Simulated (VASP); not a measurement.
# Mg: structure and properties in VASP, part 4 of 4

Wanted: the relaxed cell of Mg and its properties. The start is a computed cell from the Materials Project.

VASP 6.6.1; vdW-DF-cx; plane waves and PAW (Mg).

Still holding for the runs below: The k-mesh is coarse for a metal.

So far. Step 9 (Volume scan with vdW-DF-cx, volume scale 0.96): The run ends at a pressure of 1.62 GPa.

## 10. Volume scan with vdW-DF-cx, volume scale 0.98

Input file INCAR:

```
SYSTEM = Mg
PREC = Accurate
ENCUT = 400
EDIFF = 1E-06
NELM = 100
ISMEAR = -1
SIGMA = 0.05
LREAL = .FALSE.
ALGO = Normal
GGA = CX
AGGAC = 0
LUSE_VDW = .TRUE.
LASPH = .TRUE.
NBANDS = 10
LORBIT = 11
LWAVE = .FALSE.
LCHARG = .FALSE.
KPAR = 2
ISIF = 2
```

Input file POSCAR:

```
Mg
1.0
    3.1232641047      0.0000000000      0.0000000000
   -1.5616320523      2.7048260574      0.0000000000
    0.0000000000      0.0000000000     10.6832375764
Mg
4
Direct
    0.6666666667      0.3333333333      0.7500000000
    0.0000000000      0.0000000000      0.5000000000
    0.3333333333      0.6666666667      0.2500000000
    0.0000000000      0.0000000000      0.0000000000
```

Input file KPOINTS:

```
Automatic mesh
0
Gamma
7 7 2
0 0 0
```

PAW data sets: Mg (PBE family, release 64).

The run is started by

```sh
$ mpirun -np 2 vasp_std
```

Log:

```text
[... set-up lines as in an earlier step ...]
 entering main loop
       N       E                     dE             d eps       ncg     rms          rms(c)
DAV:   1     0.712807600968E+01    0.71281E+01   -0.22871E+03   320   0.455E+02
DAV:   2    -0.478332722585E+00   -0.76064E+01   -0.73333E+01   426   0.491E+01
DAV:   3    -0.683870446896E+00   -0.20554E+00   -0.20427E+00   440   0.654E+00
DAV:   4    -0.684643095867E+00   -0.77265E-03   -0.77258E-03   402   0.480E-01
[...]
DAV:   8    -0.716110428799E+00    0.10731E-04   -0.89467E-05   390   0.598E-02    0.948E-03
DAV:   9    -0.716112588833E+00   -0.21600E-05   -0.39031E-06   390   0.144E-02    0.195E-03
DAV:  10    -0.716112754267E+00   -0.16543E-06   -0.55786E-07   210   0.349E-03
   1 F= -.71611275E+00 E0= -.70945592E+00  d E =-.133137E-01
```

Run time: 30 s. Hardware: 2 MPI ranks of Intel Xeon Platinum 8488C (Sapphire Rapids), shared host; peak memory 0.68 GiB.

OUTCAR, selected parts (step 10):

```text
  Total        0.4671064      0.4671064      0.3891775      0.0000000      0.0000000     -0.0000000
  in kB        8.2923094      8.2923094      6.9088761      0.0000000      0.0000000     -0.0000000
  external PRESSURE =       7.8311650 kB  Pullay stress =       0.0000000 kB

 POSITION                                       TOTAL-FORCE (eV/Angst)
 -----------------------------------------------------------------------------------
      1.56163      0.90161      8.01243         0.000000      0.000000     -0.000000
      0.00000      0.00000      5.34162        -0.000000      0.000000      0.000000
     -0.00000      1.80322      2.67081        -0.000000      0.000000      0.000000
      0.00000      0.00000      0.00000        -0.000000      0.000000      0.000000
 -----------------------------------------------------------------------------------
    total drift:                               -0.000000      0.000000     -0.000000

  FREE ENERGIE OF THE ION-ELECTRON SYSTEM (eV)
  ---------------------------------------------------
  free  energy   TOTEN  =        -0.7161127543 eV

  energy  without entropy=       -0.7027990953  energy(sigma->0) =       -0.70945592

[... 1 part as in an earlier step ...]

[... 2 further parts left out ...]
[key lines of the parts left out:]
E-fermi :   2.7332
```

The pressure falls from 1.62 to 0.78 GPa.

The run ends at a pressure of 0.78 GPa.

## 11. Volume scan with vdW-DF-cx, volume scale 1

INCAR is that of step 10.

Input file POSCAR:

```
Mg
1.0
    3.1443678807      0.0000000000      0.0000000000
   -1.5721839403      2.7231024635      0.0000000000
    0.0000000000      0.0000000000     10.7554238038
Mg
4
Direct
    0.6666666667      0.3333333333      0.7500000000
    0.0000000000      0.0000000000      0.5000000000
    0.3333333333      0.6666666667      0.2500000000
    0.0000000000      0.0000000000      0.0000000000
```

KPOINTS is that of step 10.

The run is started by

```sh
$ mpirun -np 2 vasp_std
```

Log:

```text
[... set-up lines as in an earlier step ...]
 entering main loop
       N       E                     dE             d eps       ncg     rms          rms(c)
[... 10 cycles as in an earlier step ...]
   1 F= -.72068599E+00 E0= -.71402197E+00  d E =-.133280E-01
```

It took 35 s on 2 MPI ranks; peak memory 0.81 GiB; 69 s of CPU time.

OUTCAR, selected parts (step 11):

```text
[... 6 parts as in an earlier step ...]

[... 1 further part left out ...]
[key lines of the parts left out:]
E-fermi :   2.6196
```

The pressure falls from 0.78 to 0.02 GPa.

The run ends at a pressure of 0.02 GPa.

## 12. Volume scan with vdW-DF-cx, volume scale 1.02

INCAR is that of step 11.

Input file POSCAR:

```
Mg
1.0
    3.1651921159      0.0000000000      0.0000000000
   -1.5825960579      2.7411367802      0.0000000000
    0.0000000000      0.0000000000     10.8266538518
Mg
4
Direct
    0.6666666667      0.3333333333      0.7500000000
    0.0000000000      0.0000000000      0.5000000000
    0.3333333333      0.6666666667      0.2500000000
    0.0000000000      0.0000000000      0.0000000000
```

KPOINTS is that of step 11.

The run is started by

```sh
$ mpirun -np 2 vasp_std
```

Log:

```text
[... set-up lines as in an earlier step ...]
 entering main loop
       N       E                     dE             d eps       ncg     rms          rms(c)
DAV:   1     0.700075925006E+01    0.70008E+01   -0.22200E+03   320   0.457E+02
DAV:   2    -0.518939893510E+00   -0.75197E+01   -0.72740E+01   406   0.463E+01
DAV:   3    -0.681649097345E+00   -0.16271E+00   -0.16114E+00   452   0.607E+00
DAV:   4    -0.682580265471E+00   -0.93117E-03   -0.93102E-03   386   0.481E-01
[...]
DAV:   8    -0.716942397936E+00   -0.55422E-05   -0.83807E-05   404   0.607E-02    0.884E-03
DAV:   9    -0.716945380422E+00   -0.29825E-05   -0.31662E-06   392   0.131E-02    0.186E-03
DAV:  10    -0.716945543126E+00   -0.16270E-06   -0.39542E-07   236   0.311E-03
   1 F= -.71694554E+00 E0= -.71026841E+00  d E =-.133543E-01
```

Elapsed: 35 s, on 2 MPI ranks; peak memory 0.83 GiB; 69 s of CPU time.

OUTCAR, selected parts (step 12):

```text
  Total       -0.4068011     -0.4068011     -0.3553268     -0.0000000      0.0000000      0.0000000
  in kB       -6.9385332     -6.9385332     -6.0605711     -0.0000000      0.0000000      0.0000000
  external PRESSURE =      -6.6458792 kB  Pullay stress =       0.0000000 kB

 POSITION                                       TOTAL-FORCE (eV/Angst)
 -----------------------------------------------------------------------------------
      1.58260      0.91371      8.11999        -0.000000      0.000000     -0.000000
      0.00000      0.00000      5.41333        -0.000000      0.000000      0.000000
     -0.00000      1.82742      2.70666         0.000000      0.000000      0.000000
      0.00000      0.00000      0.00000        -0.000000      0.000000      0.000000
 -----------------------------------------------------------------------------------
    total drift:                                0.000000     -0.000000      0.000000

  FREE ENERGIE OF THE ION-ELECTRON SYSTEM (eV)
  ---------------------------------------------------
  free  energy   TOTEN  =        -0.7169455431 eV

  energy  without entropy=       -0.7035912861  energy(sigma->0) =       -0.71026841

[... 1 part as in an earlier step ...]

[... 2 further parts left out ...]
[key lines of the parts left out:]
E-fermi :   2.5099
```

The pressure falls from 0.02 to -0.66 GPa.

The run ends at a pressure of -0.66 GPa.

## 13. Volume scan with vdW-DF-cx, volume scale 1.04

INCAR is that of step 12.

Input file POSCAR:

```
Mg
1.0
    3.1857458874      0.0000000000      0.0000000000
   -1.5928729437      2.7589368685      0.0000000000
    0.0000000000      0.0000000000     10.8969587689
Mg
4
Direct
    0.6666666667      0.3333333333      0.7500000000
    0.0000000000      0.0000000000      0.5000000000
    0.3333333333      0.6666666667      0.2500000000
    0.0000000000      0.0000000000      0.0000000000
```

KPOINTS is that of step 12.

The run is started by

```sh
$ mpirun -np 2 vasp_std
```

Log:

```text
[... set-up lines as in an earlier step ...]
 entering main loop
       N       E                     dE             d eps       ncg     rms          rms(c)
DAV:   1     0.684460092094E+01    0.68446E+01   -0.21888E+03   320   0.450E+02
DAV:   2    -0.450393826803E+00   -0.72950E+01   -0.69355E+01   390   0.458E+01
DAV:   3    -0.668999285623E+00   -0.21861E+00   -0.21761E+00   454   0.682E+00
DAV:   4    -0.670081962192E+00   -0.10827E-02   -0.10825E-02   412   0.488E-01
[...]
DAV:   8    -0.705675176722E+00   -0.12302E-04   -0.82539E-05   412   0.615E-02    0.856E-03
DAV:   9    -0.705678494922E+00   -0.33182E-05   -0.28395E-06   406   0.125E-02    0.184E-03
DAV:  10    -0.705678656985E+00   -0.16206E-06   -0.30430E-07   216   0.296E-03
   1 F= -.70567866E+00 E0= -.69898221E+00  d E =-.133929E-01
```

Elapsed: 36 s, on 2 MPI ranks; peak memory 0.83 GiB.

From OUTCAR (step 13):

```text
  Total       -0.8062512     -0.8062512     -0.6961726     -0.0000000      0.0000000     -0.0000000
  in kB      -13.4872289    -13.4872289    -11.6458000     -0.0000000      0.0000000     -0.0000000
  external PRESSURE =     -12.8734193 kB  Pullay stress =       0.0000000 kB

 POSITION                                       TOTAL-FORCE (eV/Angst)
 -----------------------------------------------------------------------------------
      1.59287      0.91965      8.17272         0.000000      0.000000      0.000000
      0.00000      0.00000      5.44848         0.000000      0.000000      0.000000
     -0.00000      1.83929      2.72424        -0.000000     -0.000000      0.000000
      0.00000      0.00000      0.00000         0.000000      0.000000      0.000000
 -----------------------------------------------------------------------------------
    total drift:                                0.000000     -0.000000      0.000000

  FREE ENERGIE OF THE ION-ELECTRON SYSTEM (eV)
  ---------------------------------------------------
  free  energy   TOTEN  =        -0.7056786570 eV

  energy  without entropy=       -0.6922857581  energy(sigma->0) =       -0.69898221

[... 1 part as in an earlier step ...]

[... 2 further parts left out ...]
[key lines of the parts left out:]
E-fermi :   2.4039
```

The pressure falls from -0.66 to -1.29 GPa.

The run ends at a pressure of -1.29 GPa.

## 14. Volume scan with vdW-DF-cx, volume scale 1.06

A prediction first. A parabola through the 6 pressures of evenly scaled cells so far, P = 0.02 -36.2 t +74 t² GPa with t = ln(V/V₁) and V₁ the volume at scale 1, gives -1.84 GPa at t = +0.0583.

INCAR is that of step 13.

Input file POSCAR:

```
Mg
1.0
    3.2060378096      0.0000000000      0.0000000000
   -1.6030189047      2.7765101886      0.0000000000
    0.0000000000      0.0000000000     10.9663680209
Mg
4
Direct
    0.6666666667      0.3333333333      0.7500000000
    0.0000000000      0.0000000000      0.5000000000
    0.3333333333      0.6666666667      0.2500000000
    0.0000000000      0.0000000000      0.0000000000
```

KPOINTS is that of step 13.

The run is started by

```sh
$ mpirun -np 2 vasp_std
```

Log:

```text
[... set-up lines as in an earlier step ...]
 entering main loop
       N       E                     dE             d eps       ncg     rms          rms(c)
DAV:   1     0.716962443563E+01    0.71696E+01   -0.22673E+03   320   0.457E+02
DAV:   2    -0.463497237909E+00   -0.76331E+01   -0.73638E+01   420   0.477E+01
DAV:   3    -0.649781649004E+00   -0.18628E+00   -0.18431E+00   440   0.642E+00
DAV:   4    -0.650884463337E+00   -0.11028E-02   -0.11018E-02   412   0.458E-01
[...]
DAV:   8    -0.687591052707E+00   -0.18453E-04   -0.82524E-05   416   0.626E-02    0.828E-03
DAV:   9    -0.687594627690E+00   -0.35750E-05   -0.25190E-06   392   0.118E-02    0.184E-03
DAV:  10    -0.687594790282E+00   -0.16259E-06   -0.22555E-07   206   0.290E-03
   1 F= -.68759479E+00 E0= -.68087154E+00  d E =-.134465E-01
```

Run time: 36 s. Hardware: 2 MPI ranks; peak memory 0.83 GiB; 69 s of CPU time.

OUTCAR, selected parts (step 14):

```text
  Total       -1.1832126     -1.1832126     -1.0182695     -0.0000000      0.0000000      0.0000000
  in kB      -19.4197052    -19.4197052    -16.7125453     -0.0000000      0.0000000      0.0000000
  external PRESSURE =     -18.5173186 kB  Pullay stress =       0.0000000 kB

 POSITION                                       TOTAL-FORCE (eV/Angst)
 -----------------------------------------------------------------------------------
      1.60302      0.92550      8.22478        -0.000000      0.000000      0.000000
      0.00000      0.00000      5.48318        -0.000000      0.000000     -0.000000
     -0.00000      1.85101      2.74159         0.000000     -0.000000     -0.000000
      0.00000      0.00000      0.00000         0.000000      0.000000     -0.000000
 -----------------------------------------------------------------------------------
    total drift:                               -0.000000     -0.000000      0.000000

  FREE ENERGIE OF THE ION-ELECTRON SYSTEM (eV)
  ---------------------------------------------------
  free  energy   TOTEN  =        -0.6875947903 eV

  energy  without entropy=       -0.6741482993  energy(sigma->0) =       -0.68087154

[... 1 part as in an earlier step ...]

[... 2 further parts left out ...]
[key lines of the parts left out:]
E-fermi :   2.3015
```

The pressure falls from -1.29 to -1.85 GPa. The parabola predicted -1.84 GPa, +0.01 GPa off.

## 15. Comparing the runs

Times are for 2 MPI ranks of Intel Xeon Platinum 8488C (Sapphire Rapids), shared host. The series side by side:

```tsv
no.	volume scale	energy above the lowest point (meV/atom)	pressure (GPa)	time	memory (GiB)
1	0.94	10.56	2.548	21 s	0.68
2	0.96	4.58	1.622	37 s	0.67
3	0.98	1.14	0.7831	30 s	0.68
4	1	0	0.02343	35 s	0.81
5	1.02	0.94	-0.6646	35 s	0.83
6	1.04	3.76	-1.287	36 s	0.83
7	1.06	8.29	-1.852	36 s	0.83
```

## 16. Fit for vdW-DF-cx

This step: Birch-Murnaghan fit, vdW-DF-cx; plane waves and PAW (VASP 6.6.1).

No new run; the numbers come from the runs before.

Numbers from this step:

```yaml
pressure_derivative_of_the_bulk_modulus: 3.968
r_m_s_error_of_the_fit: 1.91e-7 eV/atom
minimum_inside_the_sampled_range: yes
bulk_modulus: 36.06 GPa
equilibrium_volume_of_the_fit: 23.04 Å³/atom
```

Table of energy above the fitted minimum by volume:

```tsv
volume (Å³/atom)	energy above the fitted minimum (eV/atom)
21.64	0.0106
22.10	0.00458
22.56	0.00114
23.02	9.3e-7
23.48	9.4e-4
23.94	0.00376
24.40	0.00829
```

The fitted volume lies +0.06 % from the relaxed one.

## 17. Summary of results

| Property | Result |
| --- | --- |
| relaxed volume | 23.02 Å³/atom |
| relaxed conventional cell a, b, c | 3.144, 3.144, 10.755 Å; angles 90.0, 90.0, 120.0° |
| space group after relaxing, within 0.02 Å | P6_3/mmc (No. 194) |
| band gap | none, a metal |
| DOS at the Fermi level | 1.63 states/eV/cell |
| highest zone-centre mode | 228 cm⁻¹ |
| bulk modulus from the fit | 36.1 GPa |
| volume from the fit | 23.0 Å³/atom |

What this shows: With vdW-DF-cx, Mg relaxes to 23.02 Å³/atom in space group P6_3/mmc (held by the symmetry of the run), comes out as a metal and has a bulk modulus of 36.1 GPa at fixed shape and positions, an upper bound. Bands along the symmetry lines (vdW-DF-cx): Of the bands kept, 4 cross the Fermi level on this path. Zone-centre phonons (vdW-DF-cx): The highest mode in this list at Γ lies at 227.7 cm⁻¹. The k-sampling is coarse for a metal, so the Fermi level, pressures and the shape of the cell carry errors. Modes at Γ alone can't show that the crystal is stable at other wave vectors. No search among competing phases was made. All values are for a static lattice at zero temperature.

[Lines on the potential files, build, host, timing and source positions are cut from VASP's logs without a mark.]

[Logs are printed without paths, hosts, clocks, repeated set-up lines and the standing remarks that a program may print on its own settings, such as how far it seeks lower states.]

[Hosts, paths, dates, database ids (printed as entryN), source tags and the programs' standing remarks are cut or masked in the printed files.]

[A measured line is paired with the nearest computed mode of its activity, which favours agreement.]

[In band tables of VASP the shares of atoms and orbitals are scaled to a sum of 1 inside the atoms' spheres.]
